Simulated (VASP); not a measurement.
# MnB4 (Im-3m) in VASP: single point with PBE

Aim: the single point of MnB4 with PBE.

Program: VASP 6.6.1. These are calculated values, not measurements. Logs are shortened: lines on timing, memory, paths and dates and some standing lists are left out, and cuts for length are marked.

## 1. The cell of the first run

Symmetry: Im-3m, No. 229, cubic system. Conventional cell: a = 4.472 Å, b = 4.472 Å, c = 4.472 Å, α = 90.00°, β = 90.00°, γ = 90.00°. Mn (site symmetry m-3m) has 8 B at 1.94 Å within 2.6 Å. Within 2.6 Å of B (site symmetry -3m) lie 2 Mn at 1.94 Å and 6 B at 2.24 Å.

## 2. Single point, PBE, collinear spin, ferromagnetic start

File INCAR:

```
SYSTEM = MnB4
  PREC = Accurate
  ENCUT = 500
  EDIFF = 1E-6
  ISMEAR = 0
  SIGMA = 0.1
  LREAL = .FALSE.
  LASPH = .TRUE.
  NELM = 200
  ALGO = Normal
  ISIF = 2
  LWAVE = .FALSE.
  LCHARG = .FALSE.
  ISPIN = 2
  MAGMOM = 4 0 0 0 0
  LORBIT = 11
  LMAXMIX = 4
  GGA = PE
  NBANDS = 24
  GGA_COMPAT = .FALSE.
```

File KPOINTS:

```
regular mesh
0
G
  6 6 6
  0 0 0
```

File POSCAR:

```
MnB4
1.0
   -2.2362396100      2.2362396100      2.2362396100
    2.2362396100     -2.2362396100      2.2362396100
    2.2362396100      2.2362396100     -2.2362396100
Mn B
1 4
Direct
    0.0000000000      0.0000000000      0.0000000000
    0.0000000000      0.0000000000      0.5000000000
    0.0000000000      0.5000000000      0.0000000000
    0.5000000000      0.0000000000      0.0000000000
    0.5000000000      0.5000000000      0.5000000000
```

Potentials or basis: VASP PAW PBE potentials, release 64 (Mn_pv, B).

On the command line:

```console
> cat potpaw_PBE.64/Mn_pv/POTCAR potpaw_PBE.64/B/POTCAR > POTCAR
> mpirun -np 1 vasp_std > vasp.out
```

OUTCAR:

```text
SYSTEM = MnB4
   PREC = Accurate
   ENCUT = 500
   EDIFF = 1E-6
   ISMEAR = 0
   LREAL = .FALSE.
   LASPH = .TRUE.
   NELM = 200
   ISIF = 2
   ISPIN = 2
   LORBIT = 11
   GGA = PE

 ion  position               nearest neighbor table
   1  0.000  0.000  0.000-   2 1.94   3 1.94   4 1.94   5 1.94   2 1.94   3 1.94   4 1.94   5 1.94

   2  0.000  0.000  0.500-   1 1.94   1 1.94
   3  0.000  0.500  0.000-   1 1.94   1 1.94
   4  0.500  0.000  0.000-   1 1.94   1 1.94
   5  0.500  0.500  0.500-   1 1.94   1 1.94

  LATTYP: Found a body centered cubic cell.
 ALAT       =     4.4724792200

  Lattice vectors:

 A1 = (  -2.2362396100,   2.2362396100,   2.2362396100)
 A2 = (   2.2362396100,  -2.2362396100,   2.2362396100)
 A3 = (   2.2362396100,   2.2362396100,  -2.2362396100)

Analysis of symmetry for initial positions (statically):
=====================================================================
 Subroutine PRICEL returns:
 Original cell was already a primitive cell.

 Routine SETGRP: Setting up the symmetry group for a
 body centered cubic supercell.

 Subroutine GETGRP returns: Found 48 space group operations
 (whereof 48 operations were pure point group operations)
 out of a pool of 48 trial point group operations.

The static configuration has the point symmetry O_h .

Analysis of symmetry for dynamics (positions and initial velocities):
=====================================================================
 Subroutine PRICEL returns:
 Original cell was already a primitive cell.

 Routine SETGRP: Setting up the symmetry group for a
 body centered cubic supercell.

 Subroutine GETGRP returns: Found 48 space group operations
 (whereof 48 operations were pure point group operations)
 out of a pool of 48 trial point group operations.

The dynamic configuration has the point symmetry O_h .

Analysis of structural, dynamic, and magnetic symmetry:
=====================================================================
 Subroutine PRICEL returns:
 Original cell was already a primitive cell.

 Routine SETGRP: Setting up the symmetry group for a
 body centered cubic supercell.

 Subroutine GETGRP returns: Found 48 space group operations
 (whereof 48 operations were pure point group operations)
 out of a pool of 48 trial point group operations.

The overall configuration has the point symmetry O_h .

 Subroutine INISYM returns: Found 48 space group operations
 (whereof 48 operations are pure point group operations),
 and found     1 'primitive' translations

----------------------------------------------------------------------------------------

                                     Primitive cell

  volume of cell :      44.7317

  direct lattice vectors                    reciprocal lattice vectors
    -2.236239610  2.236239610  2.236239610     0.000000000  0.223589636  0.223589636
     2.236239610 -2.236239610  2.236239610     0.223589636  0.000000000  0.223589636
     2.236239610  2.236239610 -2.236239610     0.223589636  0.223589636  0.000000000

  length of vectors
     3.873280622  3.873280622  3.873280622     0.316203495  0.316203495  0.316203495

  position of ions in fractional coordinates (direct lattice)
     0.000000000  0.000000000  0.000000000
     0.000000000  0.000000000  0.500000000
     0.000000000  0.500000000  0.000000000
     0.500000000  0.000000000  0.000000000
     0.500000000  0.500000000  0.500000000

  ion indices of the primitive-cell ions
   primitive index   ion index
                 1           1
                 2           2
                 3           3
                 4           4
                 5           5

----------------------------------------------------------------------------------------

 KPOINTS: regular mesh

Automatic generation of k-mesh.
 Grid dimensions read from file:
 generate k-points for:    6    6    6

 Generating k-lattice:

  Cartesian coordinates                     Fractional coordinates (reciprocal lattice)
     0.000000000  0.037264939  0.037264939     0.166666667  0.000000000  0.000000000
     0.037264939  0.000000000  0.037264939     0.000000000  0.166666667  0.000000000
     0.037264939  0.037264939  0.000000000     0.000000000  0.000000000  0.166666667

  Length of vectors
     0.052700583  0.052700583  0.052700583

  Shift w.r.t. Gamma in fractional coordinates (k-lattice)
     0.000000000  0.000000000  0.000000000

 Subroutine IBZKPT returns following result:
 ===========================================

 Found     16 irreducible k-points:

 Following reciprocal coordinates:
            Coordinates               Weight
  0.000000  0.000000  0.000000      1.000000
  0.166667  0.000000  0.000000     12.000000
  0.333333  0.000000  0.000000     12.000000
  0.500000  0.000000  0.000000      6.000000
  0.166667  0.166667  0.000000     24.000000
  0.333333  0.166667  0.000000     48.000000
[... 8 lines left out ...]
  0.500000  0.500000  0.333333     12.000000
  0.500000  0.500000  0.500000      1.000000
   k-points           NKPTS =     16   k-points in BZ     NKDIM =     16   number of bands    NBANDS=     24
   number of dos      NEDOS =    301   number of ions     NIONS =      5
   total plane-waves  NPLWV =  21952
   dimension x,y,z NGX =    28 NGY =   28 NGZ =   28
   dimension x,y,z NGXF=    56 NGYF=   56 NGZF=   56
   ions per type =               1   4
   NGX,Y,Z   is equivalent  to a cutoff of  12.02, 12.02, 12.02 a.u.
   NGXF,Y,Z  is equivalent  to a cutoff of  24.04, 24.04, 24.04 a.u.
 SYSTEM =  MnB4
   PREC   = accura    normal or accurate (medium, high low for compatibility)
   ISTART =      0    job   : 0-new  1-cont  2-samecut
   ICHARG =      2    charge: 1-file 2-atom 10-const
   ISPIN  =      2    spin polarized calculation?
   LNONCOLLINEAR =      F non collinear calculations
   LSORBIT =      F    spin-orbit coupling
   LASPH  =      T    aspherical Exc in radial PAW
   ENCUT  =  500.0 eV  36.75 Ry    6.06 a.u.   7.06  7.06  7.06*2*pi/ulx,y,z
   NELM   =    200;   NELMIN=  2; NELMDL= -5     # of ELM steps
   EDIFF  = 0.1E-05   stopping-criterion for ELM
   LREAL  =      F    real-space projection
   EDIFFG = 0.1E-04   stopping-criterion for IOM
   NSW    =      0    number of steps for IOM
   IBRION =     -1    ionic relax: 0-MD 1-quasi-New 2-CG
   NFREE  =      0    steps in history (QN), initial steepest desc. (CG)
   ISIF   =      2    stress and relaxation
   ISYM   =      2    0-nonsym 1-usesym 2-fastsym
   POTIM  = 0.5000    time-step for ionic-motion
   TEBEG  =    0.0;   TEEND  =   0.0 temperature during run
   PSTRESS=    0.0 pullay stress
   NELECT =      25.0000    total number of electrons
   NUPDOWN=      -1.0000    fix difference up-down
   EMIN   =  10.00;   EMAX   =-10.00  energy-range for DOS
   EFERMI =   0.00;   METHOD = LEGACY
   ISMEAR =     0;   SIGMA  =   0.10  broadening in eV -4-tet -1-fermi 0-gaus
   EFERMI_NEDOS =   21; number of points for ismear=-14 and -15
   IALGO  =     38    algorithm
   IMIX   =      4    mixing-type and parameters
     AMIX     =   0.40;   BMIX     =  1.00
     AMIX_MAG =   1.60;   BMIX_MAG =  1.00
  volume/ion in A,a.u.               =       8.95        60.37
  Fermi-wavevector in a.u.,A,eV,Ry     =   1.348497  2.548289 24.741418  1.818443
  Thomas-Fermi vector in A             =   2.476161
   LORBIT       =     11    0 simple, 1 ext, 2 COOP (PROOUT), +10 PAW based schemes
   GGA     = PE    functional components
   LHFCALC =     F    Hartree Fock is set to
   AEXX    =    0.0000 exact exchange contribution
   IVDW    =     0    specifies the selected vdW correction
   LEPSILON=     F    determine dielectric tensor
   LRPA    =     F    only Hartree local field effects (RPA)
 spin polarized calculation
 Gauss-broadening in eV      SIGMA  =   0.10
  energy-cutoff  :      500.00
  volume of cell :       44.73
 maximum number of plane-waves:      1157
   NGX = 15   NGY = 15   NGZ = 15

 number of electron      24.9999995 magnetization       0.0009286

 number of electron      24.9999995 magnetization      -0.0001254

 Free energy of the ion-electron system (eV)
  ---------------------------------------------------
  ext. energy  EPLUGINS =         0.00000000
  ---------------------------------------------------
  free energy    TOTEN  =       -33.33084470 eV

  energy without entropy =      -33.32296184  energy(sigma->0) =      -33.32690327

 E-fermi :   6.8199     XC(G=0): -11.8092

 val. band max:        6.7017144450   @ k =   0.3333   0.0000   0.0000
 cond. band min:       6.8653664998   @ k =  -0.3333   0.3333   0.1667
 fundamental gap:      0.1636520548
 Fermi energy:         6.8198664517

 spin component 1

 k-point     1 :       0.0000    0.0000    0.0000
  band No.  band energies     occupation
      1     -41.9173      1.00000
      2     -41.9173      1.00000
      3     -41.9173      1.00000
      4      -6.4139      1.00000
      5       1.6740      1.00000
      6       1.6740      1.00000
[... 421 lines left out ...]
     23      18.4549      0.00000
     24      18.4549      0.00000
 Fermi energy:         6.8198664517

 spin component 2

 k-point     1 :       0.0000    0.0000    0.0000
  band No.  band energies     occupation
      1     -41.9175      1.00000
      2     -41.9175      1.00000
      3     -41.9175      1.00000
      4      -6.4138      1.00000
      5       1.6739      1.00000
      6       1.6739      1.00000
[... 421 lines left out ...]
     23      18.4548      0.00000
     24      18.4548      0.00000

------------------------ aborting loop because EDIFF is reached ----------------------------------------

  FORCE on cell =-STRESS in cart. coord.  units (eV):
  Direction    XX          YY          ZZ          XY          YZ          ZX
  --------------------------------------------------------------------------------------
  -------------------------------------------------------------------------------------
  Total       -0.9172292     -0.9172292     -0.9172292     -0.0000000      0.0000000      0.0000000
  in kB      -32.8528790    -32.8528790    -32.8528790     -0.0000000      0.0000000      0.0000000
  external PRESSURE =     -32.8528790 kB  Pullay stress =       0.0000000 kB

 VOLUME and BASIS-vectors are now :
 -----------------------------------------------------------------------------
  energy-cutoff  :      500.00
  volume of cell :       44.73
      direct lattice vectors                 reciprocal lattice vectors
    -2.236239610  2.236239610  2.236239610     0.000000000  0.223589636  0.223589636
     2.236239610 -2.236239610  2.236239610     0.223589636  0.000000000  0.223589636
     2.236239610  2.236239610 -2.236239610     0.223589636  0.223589636  0.000000000

 POSITION                                       TOTAL-FORCE (eV/Angst)
 -----------------------------------------------------------------------------------
      0.00000      0.00000      0.00000         0.000000      0.000000     -0.000000
      1.11812      1.11812     -1.11812         0.000000     -0.000000      0.000000
      1.11812     -1.11812      1.11812        -0.000000      0.000000     -0.000000
     -1.11812      1.11812      1.11812        -0.000000      0.000000     -0.000000
      1.11812      1.11812      1.11812         0.000000      0.000000     -0.000000
 -----------------------------------------------------------------------------------
    total drift:                               -0.000000     -0.000000     -0.000000

  FREE ENERGIE OF THE ION-ELECTRON SYSTEM (eV)
  ---------------------------------------------------
  free  energy   TOTEN  =       -33.3308447014 eV

  energy  without entropy=      -33.3229618370  energy(sigma->0) =      -33.32690327

 total charge

# of ion       s       p       d       tot
------------------------------------------
    1        0.508   6.778   5.563  12.849
    2        0.718   0.973   0.000   1.691
    3        0.718   0.973   0.000   1.691
    4        0.718   0.973   0.000   1.691
    5        0.718   0.973   0.000   1.691
--------------------------------------------------
tot          3.380  10.669   5.563  19.611

 magnetization (x)

# of ion       s       p       d       tot
------------------------------------------
    1       -0.000  -0.000  -0.000  -0.000
    2        0.000   0.000   0.000   0.000
    3        0.000   0.000   0.000   0.000
    4        0.000   0.000   0.000   0.000
    5        0.000   0.000   0.000   0.000
--------------------------------------------------
tot          0.000   0.000  -0.000  -0.000
```

It took 15 s on 1 thread of Intel Xeon 6975P-C (Granite Rapids), shared host; peak memory 0.18 GiB.

What came out:

| Quantity | Value |
| --- | --- |
| Free energy | -33.3308 eV |
| Pressure | -3.3 GPa |
| Net moment | 0.00 μB per cell |
| Valence electrons inside the program's atomic spheres | Mn 12.85; B 1.69 |

Levels at points of the mesh, in eV from the Fermi level:
Spin up:
```
           k point  band 8  band 9  band 10  band 11  band 12  band 13  band 14  band 15  band 16  band 17
(0.00, 0.00, 0.00)   -2.79   -2.79    -2.79    -2.35    -2.35    -2.35    -2.00    -2.00     4.08     4.08
(0.50, 0.00, 0.00)   -4.69   -3.97    -3.57    -3.10    -2.93     0.59     1.35     1.49     3.29     3.35
(0.50, 0.50, 0.50)   -7.21   -6.80    -4.53    -4.53    -4.53     0.77     0.77     4.14     4.14     4.14
```
Spin down:
| k point | band 8 | band 9 | band 10 | band 11 | band 12 | band 13 | band 14 | band 15 | band 16 | band 17 |
| --- | --- | --- | --- | --- | --- | --- | --- | --- | --- | --- |
| (0.00, 0.00, 0.00) | -2.79 | -2.79 | -2.79 | -2.35 | -2.35 | -2.35 | -2.00 | -2.00 | 4.08 | 4.08 |
| (0.50, 0.00, 0.00) | -4.69 | -3.97 | -3.57 | -3.10 | -2.93 | 0.59 | 1.35 | 1.49 | 3.29 | 3.35 |
| (0.50, 0.50, 0.50) | -7.21 | -6.80 | -4.53 | -4.53 | -4.53 | 0.77 | 0.77 | 4.14 | 4.14 | 4.14 |

Caveat: the starting moments collapsed, and a magnetic state may lie lower.
